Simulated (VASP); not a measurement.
# ZrPb2O5 (P4/mmm) in VASP: single point with PBE

Aim: the single point of ZrPb2O5 with PBE.

All numbers are computed with VASP 6.6.1; they aren't measurements. Logs are shortened: lines on timing, memory, paths and dates and some standing lists are left out, and cuts for length are marked.

### Step 1. The cell of the first run

It takes space group P4/mmm (No. 123, tetragonal). The conventional cell has a = 5.712 Å, b = 5.712 Å, c = 4.024 Å, α = 90.00°, β = 90.00°, γ = 90.00°. Within 2.7 Å of Zr (site symmetry 4/mmm) lie 6 O at 2.01 to 2.08 Å. Pb (site symmetry mmm) has 10 O at 2.85 to 2.86 Å and 4 Zr at 3.49 Å within 3.8 Å. O (site symmetry m2m) has 1 Zr at 2.08 Å and 6 O at 2.76 to 2.95 Å and 4 Pb at 2.85 Å within 3.0 Å. Within 2.7 Å of O (site symmetry 4/mmm) lie 2 Zr at 2.01 Å.

The cell was generated, and may not be a known phase.

### Step 2. Single point, PBE

The input, INCAR:

```
SYSTEM = ZrPb2O5
PREC = Accurate
ENCUT = 600
EDIFF = 1E-6
ISMEAR = 0
SIGMA = 0.15
LREAL = .FALSE.
LASPH = .TRUE.
NELM = 120
ALGO = Normal
ISIF = 2
LWAVE = .FALSE.
LCHARG = .TRUE.
GGA = PE
LELF = .TRUE.
LVHAR = .TRUE.
NBANDS = 45
GGA_COMPAT = .FALSE.
```

The input, KPOINTS:

```
Automatic mesh
0
G
  2 2 4
  0 0 0
```

The input, POSCAR:

```
ZrPb2O5
1.0
    5.7119402947      0.0000000000      0.0000000000
    0.0000000000      5.7119402947      0.0000000000
    0.0000000000      0.0000000000      4.0240059431
Zr Pb O
1 2 5
Direct
    0.0000000000      0.0000000000      0.0000000000
    0.5000000000      0.0000000000      0.5000000000
    0.0000000000      0.5000000000      0.5000000000
    0.7419819641      0.7419819641      0.0000000000
    0.2580180359      0.7419819641      0.0000000000
    0.7419819641      0.2580180359      0.0000000000
    0.0000000000      0.0000000000      0.5000000000
    0.2580180359      0.2580180359      0.0000000000
```

Potentials or basis: VASP PAW PBE potentials, release 64 (Zr_sv, Pb_d, O).

The run is started by

```
$ cat potpaw_PBE.64/Zr_sv/POTCAR potpaw_PBE.64/Pb_d/POTCAR potpaw_PBE.64/O/POTCAR > POTCAR
$ mpirun -np 1 vasp_std > vasp.out
```

OUTCAR:

```text
SYSTEM = ZrPb2O5
   PREC = Accurate
   ENCUT = 600
   EDIFF = 1E-6
   ISMEAR = 0
   LREAL = .FALSE.
   LASPH = .TRUE.
   NELM = 120
   ISIF = 2
   GGA = PE

 ion  position               nearest neighbor table
   1  0.000  0.000  0.000-   7 2.01   7 2.01   6 2.08   4 2.08   8 2.08   5 2.08   2 3.49   2 3.49
                             3 3.49   3 3.49   3 3.49   3 3.49   2 3.49   2 3.49
   2  0.500  0.000  0.500-   4 2.85   5 2.85   6 2.85   8 2.85   4 2.85   5 2.85   6 2.85   8 2.85
                             7 2.86   7 2.86   1 3.49   1 3.49   1 3.49   1 3.49   3 4.04   3 4.04
   3  0.000  0.500  0.500-   4 2.85   5 2.85   6 2.85   8 2.85   4 2.85   5 2.85   6 2.85   8 2.85
                             7 2.86   7 2.86   1 3.49   1 3.49   1 3.49   1 3.49   2 4.04   2 4.04
   4  0.742  0.742  0.000-   1 2.08   2 2.85   3 2.85   2 2.85   3 2.85
   5  0.258  0.742  0.000-   1 2.08   2 2.85   3 2.85   2 2.85   3 2.85
   6  0.742  0.258  0.000-   1 2.08   2 2.85   3 2.85   2 2.85   3 2.85
   7  0.000  0.000  0.500-   1 2.01   1 2.01   3 2.86   2 2.86   3 2.86   2 2.86
   8  0.258  0.258  0.000-   1 2.08   2 2.85   3 2.85   2 2.85   3 2.85

  LATTYP: Found a simple tetragonal cell.
 ALAT       =     5.7119402947
 C/A-ratio  =     0.7044901969

  Lattice vectors:

 A1 = (   5.7119402947,   0.0000000000,   0.0000000000)
 A2 = (   0.0000000000,   5.7119402947,   0.0000000000)
 A3 = (   0.0000000000,   0.0000000000,   4.0240059431)

Analysis of symmetry for initial positions (statically):
=====================================================================
 Subroutine PRICEL returns:
 Original cell was already a primitive cell.

 Routine SETGRP: Setting up the symmetry group for a
 simple tetragonal supercell.

 Subroutine GETGRP returns: Found 16 space group operations
 (whereof 16 operations were pure point group operations)
 out of a pool of 16 trial point group operations.

The static configuration has the point symmetry D_4h.

Analysis of symmetry for dynamics (positions and initial velocities):
=====================================================================
 Subroutine PRICEL returns:
 Original cell was already a primitive cell.

 Routine SETGRP: Setting up the symmetry group for a
 simple tetragonal supercell.

 Subroutine GETGRP returns: Found 16 space group operations
 (whereof 16 operations were pure point group operations)
 out of a pool of 16 trial point group operations.

The dynamic configuration has the point symmetry D_4h.

 Subroutine INISYM returns: Found 16 space group operations
 (whereof 16 operations are pure point group operations),
 and found     1 'primitive' translations

----------------------------------------------------------------------------------------

                                     Primitive cell

  volume of cell :     131.2883

  direct lattice vectors                    reciprocal lattice vectors
     5.711940295  0.000000000  0.000000000     0.175071858  0.000000000  0.000000000
     0.000000000  5.711940295  0.000000000     0.000000000  0.175071858  0.000000000
     0.000000000  0.000000000  4.024005943     0.000000000  0.000000000  0.248508579

  length of vectors
     5.711940295  5.711940295  4.024005943     0.175071858  0.175071858  0.248508579

  position of ions in fractional coordinates (direct lattice)
     0.000000000  0.000000000  0.000000000
     0.500000000  0.000000000  0.500000000
     0.000000000  0.500000000  0.500000000
     0.741981964  0.741981964  0.000000000
     0.258018036  0.741981964  0.000000000
     0.741981964  0.258018036  0.000000000
     0.000000000  0.000000000  0.500000000
     0.258018036  0.258018036  0.000000000

  ion indices of the primitive-cell ions
   primitive index   ion index
                 1           1
                 2           2
                 3           3
                 4           4
                 5           5
                 6           6
                 7           7
                 8           8

----------------------------------------------------------------------------------------

 KPOINTS: Automatic mesh

Automatic generation of k-mesh.
 Grid dimensions read from file:
 generate k-points for:    2    2    4

 Generating k-lattice:

  Cartesian coordinates                     Fractional coordinates (reciprocal lattice)
     0.087535929  0.000000000  0.000000000     0.500000000  0.000000000  0.000000000
     0.000000000  0.087535929  0.000000000     0.000000000  0.500000000  0.000000000
     0.000000000  0.000000000  0.062127145     0.000000000  0.000000000  0.250000000

  Length of vectors
     0.087535929  0.087535929  0.062127145

  Shift w.r.t. Gamma in fractional coordinates (k-lattice)
     0.000000000  0.000000000  0.000000000

 Subroutine IBZKPT returns following result:
 ===========================================

 Found      9 irreducible k-points:

 Following reciprocal coordinates:
            Coordinates               Weight
  0.000000  0.000000  0.000000      1.000000
  0.500000  0.000000  0.000000      2.000000
  0.500000  0.500000  0.000000      1.000000
  0.000000  0.000000  0.250000      2.000000
  0.500000  0.000000  0.250000      4.000000
  0.500000  0.500000  0.250000      2.000000
  0.000000  0.000000  0.500000      1.000000
  0.500000  0.000000  0.500000      2.000000
  0.500000  0.500000  0.500000      1.000000
   k-points           NKPTS =      9   k-points in BZ     NKDIM =      9   number of bands    NBANDS=     45
   number of dos      NEDOS =    301   number of ions     NIONS =      8
   total plane-waves  NPLWV =  73728
   dimension x,y,z NGX =    48 NGY =   48 NGZ =   32
   dimension x,y,z NGXF=    96 NGYF=   96 NGZF=   64
   ions per type =               1   2   5
   NGX,Y,Z   is equivalent  to a cutoff of  13.97, 13.97, 13.22 a.u.
   NGXF,Y,Z  is equivalent  to a cutoff of  27.94, 27.94, 26.44 a.u.
 SYSTEM =  ZrPb2O5
   PREC   = accura    normal or accurate (medium, high low for compatibility)
   ISTART =      0    job   : 0-new  1-cont  2-samecut
   ICHARG =      2    charge: 1-file 2-atom 10-const
   ISPIN  =      1    spin polarized calculation?
   LNONCOLLINEAR =      F non collinear calculations
   LSORBIT =      F    spin-orbit coupling
   LASPH  =      T    aspherical Exc in radial PAW
   ENCUT  =  600.0 eV  44.10 Ry    6.64 a.u.  11.41 11.41  8.04*2*pi/ulx,y,z
   NELM   =    120;   NELMIN=  2; NELMDL= -5     # of ELM steps
   EDIFF  = 0.1E-05   stopping-criterion for ELM
   LREAL  =      F    real-space projection
   EDIFFG = 0.1E-04   stopping-criterion for IOM
   NSW    =      0    number of steps for IOM
   IBRION =     -1    ionic relax: 0-MD 1-quasi-New 2-CG
   NFREE  =      0    steps in history (QN), initial steepest desc. (CG)
   ISIF   =      2    stress and relaxation
   ISYM   =      2    0-nonsym 1-usesym 2-fastsym
   POTIM  = 0.5000    time-step for ionic-motion
   TEBEG  =    0.0;   TEEND  =   0.0 temperature during run
   PSTRESS=    0.0 pullay stress
   NELECT =      70.0000    total number of electrons
   NUPDOWN=      -1.0000    fix difference up-down
   EMIN   =  10.00;   EMAX   =-10.00  energy-range for DOS
   EFERMI =   0.00;   METHOD = LEGACY
   ISMEAR =     0;   SIGMA  =   0.15  broadening in eV -4-tet -1-fermi 0-gaus
   EFERMI_NEDOS =   21; number of points for ismear=-14 and -15
   IALGO  =     38    algorithm
   IMIX   =      4    mixing-type and parameters
     AMIX     =   0.40;   BMIX     =  1.00
     AMIX_MAG =   1.60;   BMIX_MAG =  1.00
  volume/ion in A,a.u.               =      16.41       110.75
  Fermi-wavevector in a.u.,A,eV,Ry     =   1.327493  2.508598 23.976695  1.762237
  Thomas-Fermi vector in A             =   2.456801
   LORBIT       =      0    0 simple, 1 ext, 2 COOP (PROOUT), +10 PAW based schemes
   GGA     = PE    functional components
   LHFCALC =     F    Hartree Fock is set to
   AEXX    =    0.0000 exact exchange contribution
   IVDW    =     0    specifies the selected vdW correction
   LEPSILON=     F    determine dielectric tensor
   LRPA    =     F    only Hartree local field effects (RPA)
 non-spin polarized calculation
 Gauss-broadening in eV      SIGMA  =   0.15
  energy-cutoff  :      600.00
  volume of cell :      131.29
 maximum number of plane-waves:      4424
 NGX is ok and might be reduce to    48
   NGX = 23   NGY = 23   NGZ = 17

 number of electron      70.0000009 magnetization

 Free energy of the ion-electron system (eV)
  ---------------------------------------------------
  ext. energy  EPLUGINS =         0.00000000
  ---------------------------------------------------
  free energy    TOTEN  =       -51.14918363 eV

  energy without entropy =      -51.07869786  energy(sigma->0) =      -51.11394074

 E-fermi :   3.6301     XC(G=0): -10.0790

 val. band max:        3.6107585305   @ k =   0.0000   0.0000   0.5000
 cond. band min:       3.7896922864   @ k =   0.0000   0.0000   0.5000
 fundamental gap:      0.1789337559
 Fermi energy:         3.6300782365

 k-point     1 :       0.0000    0.0000    0.0000
  band No.  band energies     occupation
      1     -43.1507      2.00000
      2     -21.5462      2.00000
      3     -21.5462      2.00000
      4     -21.4355      2.00000
      5     -13.3769      2.00000
      6     -12.8533      2.00000
[... 37 lines left out ...]
     44      10.3793      0.00000
     45      10.9311      0.00000

 k-point     2 :       0.5000    0.0000    0.0000
  band No.  band energies     occupation
      1     -43.1507      2.00000
      2     -21.5514      2.00000
      3     -21.5451      2.00000
      4     -21.4359      2.00000
      5     -13.2807      2.00000
      6     -12.5865      2.00000
[... 37 lines left out ...]
     44       9.8587      0.00000
     45      10.2850      0.00000

 k-point     3 :       0.5000    0.5000    0.0000
  band No.  band energies     occupation
      1     -43.1507      2.00000
      2     -21.5502      2.00000
      3     -21.5502      2.00000
      4     -21.4363      2.00000
      5     -13.1807      2.00000
      6     -12.5498      2.00000
[... 277 lines left out ...]
     44      10.6241      0.00000
     45      10.6850      0.00000

 k-point     9 :       0.5000    0.5000    0.5000
  band No.  band energies     occupation
      1     -43.1443      2.00000
      2     -21.8540      2.00000
      3     -21.5354      2.00000
      4     -21.5354      2.00000
      5     -12.8430      2.00000
      6     -12.7094      2.00000
[... 37 lines left out ...]
     44      10.4228      0.00000
     45      10.4228      0.00000

------------------------ aborting loop because EDIFF is reached ----------------------------------------

  FORCE on cell =-STRESS in cart. coord.  units (eV):
  Direction    XX          YY          ZZ          XY          YZ          ZX
  --------------------------------------------------------------------------------------
  -------------------------------------------------------------------------------------
  Total       -0.0137885     -0.0137885      0.4380528      0.0000000     -0.0000000      0.0000000
  in kB       -0.1682685     -0.1682685      5.3457809      0.0000000     -0.0000000      0.0000000
  external PRESSURE =       1.6697480 kB  Pullay stress =       0.0000000 kB

 VOLUME and BASIS-vectors are now :
 -----------------------------------------------------------------------------
  energy-cutoff  :      600.00
  volume of cell :      131.29
      direct lattice vectors                 reciprocal lattice vectors
     5.711940295  0.000000000  0.000000000     0.175071858  0.000000000  0.000000000
     0.000000000  5.711940295  0.000000000     0.000000000  0.175071858  0.000000000
     0.000000000  0.000000000  4.024005943     0.000000000  0.000000000  0.248508579

 POSITION                                       TOTAL-FORCE (eV/Angst)
 -----------------------------------------------------------------------------------
      0.00000      0.00000      0.00000         0.000000      0.000000     -0.000000
      2.85597      0.00000      2.01200         0.000000      0.000000     -0.000000
      0.00000      2.85597      2.01200         0.000000      0.000000     -0.000000
      4.23816      4.23816      0.00000        -0.002091     -0.002091      0.000000
      1.47378      4.23816      0.00000         0.002091     -0.002091     -0.000000
      4.23816      1.47378      0.00000        -0.002091      0.002091      0.000000
      0.00000      0.00000      2.01200         0.000000      0.000000     -0.000000
      1.47378      1.47378      0.00000         0.002091      0.002091     -0.000000
 -----------------------------------------------------------------------------------
    total drift:                                0.000000      0.000000      0.000000

  FREE ENERGIE OF THE ION-ELECTRON SYSTEM (eV)
  ---------------------------------------------------
  free  energy   TOTEN  =       -51.1491836258 eV

  energy  without entropy=      -51.0786978579  energy(sigma->0) =      -51.11394074
```

Wall time 45 s (1 thread of Intel Xeon 8481C, shared host); peak memory 0.28 GiB.

Results:

```yaml
Free_energy: -51.1492 eV
Pressure: 0.2 GPa
Band_gap_on_the_k_mesh: zero (bands 35 and 36 overlap by 0.39 eV)
```

Forces in eV/Å, atoms in the order of the input:
```
Zr   0.000  0.000  0.000
Pb   0.000  0.000  0.000
Pb   0.000  0.000  0.000
O   -0.002 -0.002  0.000
O    0.002 -0.002  0.000
O   -0.002  0.002  0.000
O    0.000  0.000  0.000
O    0.002  0.002  0.000
```

Stress tensor (GPa, compression positive):
```
-0.02  0.00  0.00
 0.00 -0.02  0.00
 0.00  0.00  0.53
```

Levels at points of the mesh, in eV from the Fermi level:
| k point | band 31 | band 32 | band 33 | band 34 | band 35 | band 36 | band 37 | band 38 | band 39 | band 40 |
| --- | --- | --- | --- | --- | --- | --- | --- | --- | --- | --- |
| (0.00, 0.00, 0.00) | -0.84 | -0.76 | -0.52 | -0.08 | -0.08 | 0.19 | 3.64 | 3.64 | 4.86 | 4.86 |
| (0.50, 0.00, 0.00) | -0.91 | -0.58 | -0.57 | -0.46 | -0.31 | 0.18 | 4.00 | 4.13 | 4.15 | 4.62 |
| (0.50, 0.50, 0.00) | -1.10 | -0.40 | -0.40 | -0.34 | -0.05 | -0.05 | 2.05 | 2.77 | 4.74 | 4.74 |
| (0.00, 0.00, 0.50) | -0.78 | -0.78 | -0.02 | -0.02 | 0.16 | 0.37 | 2.94 | 4.68 | 4.68 | 5.41 |
| (0.50, 0.00, 0.50) | -0.84 | -0.80 | -0.58 | -0.35 | -0.30 | 0.17 | 4.29 | 4.64 | 4.73 | 4.80 |
| (0.50, 0.50, 0.50) | -1.43 | -1.07 | -0.54 | -0.54 | -0.12 | -0.12 | 4.25 | 4.65 | 4.83 | 5.10 |

Caveat: the k points lie up to 0.55 Å⁻¹ apart; spin-orbit coupling is left out, which moves the levels of the heavy elements.

The gap in the log of VASP goes by the Fermi energy; the results here count the filled bands.